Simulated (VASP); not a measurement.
# Mg5Sc (P-62m) in VASP: a series of runs

The runs below take Mg5Sc through single point, with PBEsol.

Program: VASP 6.6.1. These are calculated values, not measurements. Logs are shortened: lines on timing, memory, paths and dates and some standing lists are left out, and cuts for length are marked.

## 1. The cell of the first run

It takes space group P-62m (No. 189, hexagonal). Conventional cell: a = 5.458 Å, b = 5.458 Å, c = 5.002 Å, α = 90.00°, β = 90.00°, γ = 120.00°. Within 4.1 Å of Mg (site symmetry m2m) lie 10 Mg at 3.08 to 3.24 Å and 2 Sc at 3.12 Å. Within 4.1 Å of Mg (site symmetry -6) lie 9 Mg at 3.08 to 3.15 Å and 3 Sc at 3.15 Å. Sc (site symmetry -62m) has 12 Mg at 3.12 to 3.15 Å within 4.1 Å.

## 2. Single point, PBEsol

INCAR

```
SYSTEM = Mg5Sc
ALGO = Normal ; EDIFF = 1E-7
ENCUT = 520 ; GGA = PS
ISIF = 2 ; ISMEAR = 1
LASPH = .True. ; LCHARG = .False.
LREAL = .False. ; LWAVE = .False.
NBANDS = 20 ; NELM = 80
PREC = Accurate ; SIGMA = 0.05
```

KPOINTS

```
k-points
0
Gamma
  5 5 5
  0 0 0
```

POSCAR

```
Mg5Sc
1.0
    5.4582430223      0.0000000000      0.0000000000
   -2.7291220010      4.7269770942      0.0000000000
    0.0000000000      0.0000000000      5.0016677329
Mg Sc
5 1
Direct
    0.0000000000      0.6575430000      0.0000000000
    0.3333333333      0.6666666667      0.5000000000
    0.6575430000      0.0000000000      0.0000000000
    0.6666666667      0.3333333333      0.5000000000
    0.3424570000      0.3424570000      0.0000000000
    0.0000000000      0.0000000000      0.5000000000
```

Potentials or basis: VASP PAW PBE potentials, release 64 (Mg, Sc_sv).

Launch:

```
> cat potpaw_PBE.64/Mg/POTCAR potpaw_PBE.64/Sc_sv/POTCAR > POTCAR
> mpirun -np 1 vasp_std > vasp.out
```

OUTCAR:

```text
SYSTEM = Mg5Sc
   EDIFF = 1E-7
   ENCUT = 520
   GGA = PS
   ISIF = 2
   ISMEAR = 1
   LASPH = .True.
   LREAL = .False.
   NELM = 80
   PREC = Accurate

 ion  position               nearest neighbor table
   1  0.000  0.658  0.000-   4 3.08   4 3.08   2 3.08   2 3.08   3 3.11   5 3.11   3 3.11   5 3.11
                             6 3.12   6 3.12   5 3.24   3 3.24
   2  0.333  0.667  0.500-   3 3.08   3 3.08   1 3.08   1 3.08   5 3.08   5 3.08   4 3.15   6 3.15
                             4 3.15   6 3.15   6 3.15   4 3.15
   3  0.658  0.000  0.000-   2 3.08   2 3.08   4 3.08   4 3.08   1 3.11   1 3.11   5 3.11   5 3.11
                             6 3.12   6 3.12   5 3.24   1 3.24
   4  0.667  0.333  0.500-   1 3.08   1 3.08   5 3.08   5 3.08   3 3.08   3 3.08   2 3.15   6 3.15
                             2 3.15   6 3.15   6 3.15   2 3.15
   5  0.342  0.342  0.000-   4 3.08   4 3.08   2 3.08   2 3.08   1 3.11   3 3.11   1 3.11   3 3.11
                             6 3.12   6 3.12   3 3.24   1 3.24
   6  0.000  0.000  0.500-   5 3.12   5 3.12   3 3.12   3 3.12   1 3.12   1 3.12   4 3.15   2 3.15
                             4 3.15   2 3.15   2 3.15   4 3.15

  LATTYP: Found a hexagonal cell.
 ALAT       =     5.4582430223
 C/A-ratio  =     0.9163512347

  Lattice vectors:

 A1 = (   5.4582430223,   0.0000000000,   0.0000000000)
 A2 = (  -2.7291220010,   4.7269770942,   0.0000000000)
 A3 = (   0.0000000000,   0.0000000000,   5.0016677329)

Analysis of symmetry for initial positions (statically):
=====================================================================
 Subroutine PRICEL returns:
 Original cell was already a primitive cell.

 Routine SETGRP: Setting up the symmetry group for a
 hexagonal supercell.

 Subroutine GETGRP returns: Found 12 space group operations
 (whereof 12 operations were pure point group operations)
 out of a pool of 24 trial point group operations.

The static configuration has the point symmetry D_3h.

Analysis of symmetry for dynamics (positions and initial velocities):
=====================================================================
 Subroutine PRICEL returns:
 Original cell was already a primitive cell.

 Routine SETGRP: Setting up the symmetry group for a
 hexagonal supercell.

 Subroutine GETGRP returns: Found 12 space group operations
 (whereof 12 operations were pure point group operations)
 out of a pool of 24 trial point group operations.

The dynamic configuration has the point symmetry D_3h.

[... 99 lines left out ...]
   NSW    =      0    number of steps for IOM
   IBRION =     -1    ionic relax: 0-MD 1-quasi-New 2-CG
   NFREE  =      0    steps in history (QN), initial steepest desc. (CG)
   ISIF   =      2    stress and relaxation
   ISYM   =      2    0-nonsym 1-usesym 2-fastsym
   POTIM  = 0.5000    time-step for ionic-motion
   TEBEG  =    0.0;   TEEND  =   0.0 temperature during run
   PSTRESS=    0.0 pullay stress
   NELECT =      21.0000    total number of electrons
   NUPDOWN=      -1.0000    fix difference up-down
   EMIN   =  10.00;   EMAX   =-10.00  energy-range for DOS
   EFERMI =   0.00;   METHOD = LEGACY
   ISMEAR =     1;   SIGMA  =   0.05  broadening in eV -4-tet -1-fermi 0-gaus
   EFERMI_NEDOS =   21; number of points for ismear=-14 and -15
   IALGO  =     38    algorithm
   IMIX   =      4    mixing-type and parameters
     AMIX     =   0.40;   BMIX     =  1.00
     AMIX_MAG =   1.60;   BMIX_MAG =  1.00
  volume/ion in A,a.u.               =      21.51       145.14
  Fermi-wavevector in a.u.,A,eV,Ry     =   0.893780  1.689000 10.868926  0.798844
  Thomas-Fermi vector in A             =   2.015902
   LORBIT       =      0    0 simple, 1 ext, 2 COOP (PROOUT), +10 PAW based schemes
   GGA     = PS    functional components
   LHFCALC =     F    Hartree Fock is set to
   AEXX    =    0.0000 exact exchange contribution
   IVDW    =     0    specifies the selected vdW correction
   LEPSILON=     F    determine dielectric tensor
   LRPA    =     F    only Hartree local field effects (RPA)
 non-spin polarized calculation
 Methfessel and Paxton  Order N= 1 SIGMA  =   0.05
  energy-cutoff  :      520.00
  volume of cell :      129.05
 maximum number of plane-waves:      3492
 NGX is ok and might be reduce to    42
   NGX = 21   NGY = 21   NGZ = 19

 number of electron      21.0000003 magnetization

 Free energy of the ion-electron system (eV)
  ---------------------------------------------------
  ext. energy  EPLUGINS =         0.00000000
  ---------------------------------------------------
  free energy    TOTEN  =       -15.07914288 eV

  energy without entropy =      -15.07977540  energy(sigma->0) =      -15.07935372

 E-fermi :   3.2417     XC(G=0):  -9.0529

 val. band max:        3.2354481919   @ k =   0.0000   0.0000   0.0000
 cond. band min:       3.2715792588   @ k =   0.2000  -0.0000   0.2000
 fundamental gap:      0.0361310670
 Fermi energy:         3.2416720969

 k-point     1 :       0.0000    0.0000    0.0000
  band No.  band energies     occupation
      1     -46.5383      2.00000
      2     -25.2742      2.00000
      3     -25.2727      2.00000
      4     -25.2727      2.00000
      5      -3.7822      2.00000
      6       1.4675      2.00000
[... 334 lines left out ...]
     19       7.6562      0.00000
     20       8.2776      0.00000

------------------------ aborting loop because EDIFF is reached ----------------------------------------

  FORCE on cell =-STRESS in cart. coord.  units (eV):
  Direction    XX          YY          ZZ          XY          YZ          ZX
  --------------------------------------------------------------------------------------
  -------------------------------------------------------------------------------------
  Total        1.7717414      1.7717414      2.1909194     -0.0000002     -0.0000000      0.0000000
  in kB       21.9968106     21.9968103     27.2010569     -0.0000023     -0.0000000      0.0000000
  external PRESSURE =      23.7315593 kB  Pullay stress =       0.0000000 kB

 VOLUME and BASIS-vectors are now :
 -----------------------------------------------------------------------------
  energy-cutoff  :      520.00
  volume of cell :      129.05
      direct lattice vectors                 reciprocal lattice vectors
     5.458243022  0.000000000  0.000000000     0.183209138  0.105775865  0.000000000
    -2.729122001  4.726977094  0.000000000     0.000000000  0.211551692  0.000000000
     0.000000000  0.000000000  5.001667733     0.000000000  0.000000000  0.199933313

 POSITION                                       TOTAL-FORCE (eV/Angst)
 -----------------------------------------------------------------------------------
     -1.79452      3.10819      0.00000        -0.004315      0.007473      0.000000
     -0.00000      3.15132      2.50083         0.000000      0.000000      0.000000
      3.58903      0.00000      0.00000         0.008629      0.000000     -0.000000
      2.72912      1.57566      2.50083         0.000000      0.000000      0.000000
      0.93461      1.61879      0.00000        -0.004315     -0.007473     -0.000000
      0.00000      0.00000      2.50083         0.000000      0.000000      0.000000
 -----------------------------------------------------------------------------------
    total drift:                               -0.000000     -0.000000      0.000000

  FREE ENERGIE OF THE ION-ELECTRON SYSTEM (eV)
  ---------------------------------------------------
  free  energy   TOTEN  =       -15.0791428764 eV

  energy  without entropy=      -15.0797754019  energy(sigma->0) =      -15.07935372
```

OSZICAR:

```text
N       E                     dE             d eps       ncg     rms          rms(c)
DAV:   1     0.125170144610E+03    0.12517E+03   -0.86159E+03   640   0.843E+02
DAV:   2    -0.110848863522E+02   -0.13626E+03   -0.13379E+03   608   0.246E+02
DAV:   3    -0.161134059815E+02   -0.50285E+01   -0.47652E+01   976   0.482E+01
DAV:   4    -0.162358353359E+02   -0.12243E+00   -0.12187E+00   912   0.692E+00
DAV:   5    -0.162386096480E+02   -0.27743E-02   -0.27735E-02   804   0.105E+00    0.574E+00
DAV:   6    -0.152223801034E+02    0.10162E+01   -0.49553E+00   936   0.183E+01    0.203E+00
DAV:   7    -0.151325281301E+02    0.89852E-01   -0.10635E+00  1024   0.741E+00    0.141E+00
DAV:   8    -0.151007039704E+02    0.31824E-01   -0.38755E-01   936   0.523E+00    0.946E-01
DAV:   9    -0.150903230673E+02    0.10381E-01   -0.31910E-01   920   0.464E+00    0.583E-01
DAV:  10    -0.150791590575E+02    0.11164E-01   -0.45072E-02   940   0.163E+00    0.546E-02
DAV:  11    -0.150791724661E+02   -0.13409E-04   -0.17604E-03  1016   0.263E-01    0.326E-02
DAV:  12    -0.150791426597E+02    0.29806E-04   -0.14306E-04   992   0.884E-02    0.348E-03
DAV:  13    -0.150791428778E+02   -0.21812E-06   -0.42190E-06   984   0.106E-02    0.124E-03
DAV:  14    -0.150791428764E+02    0.13495E-08   -0.12034E-07   548   0.272E-03
   1 F= -.15079143E+02 E0= -.15079354E+02  d E =0.632526E-03
```

Run time: 68 s. Hardware: 1 thread of AMD EPYC 7R43 (Zen 3), shared host; peak memory 0.21 GiB.

Results:

```
Free energy            : -15.0791 eV
Pressure               : 2.4 GPa
Largest force          : 0.009 eV/Å
Band gap on the k mesh : zero (an odd number of electrons rules out a gap without spin polarisation)
```

Forces on the atoms (eV/Å):
```
Mg  -0.004  0.007  0.000
Mg   0.000  0.000  0.000
Mg   0.009  0.000  0.000
Mg   0.000  0.000  0.000
Mg  -0.004 -0.007  0.000
Sc   0.000  0.000  0.000
```

Stress tensor (GPa, compression positive):
```
2.20 0.00 0.00
0.00 2.20 0.00
0.00 0.00 2.72
```

Caveat: the PAW data sets were made with another functional, which shifts forces and pressure a little.

[end of part 1 of 2]
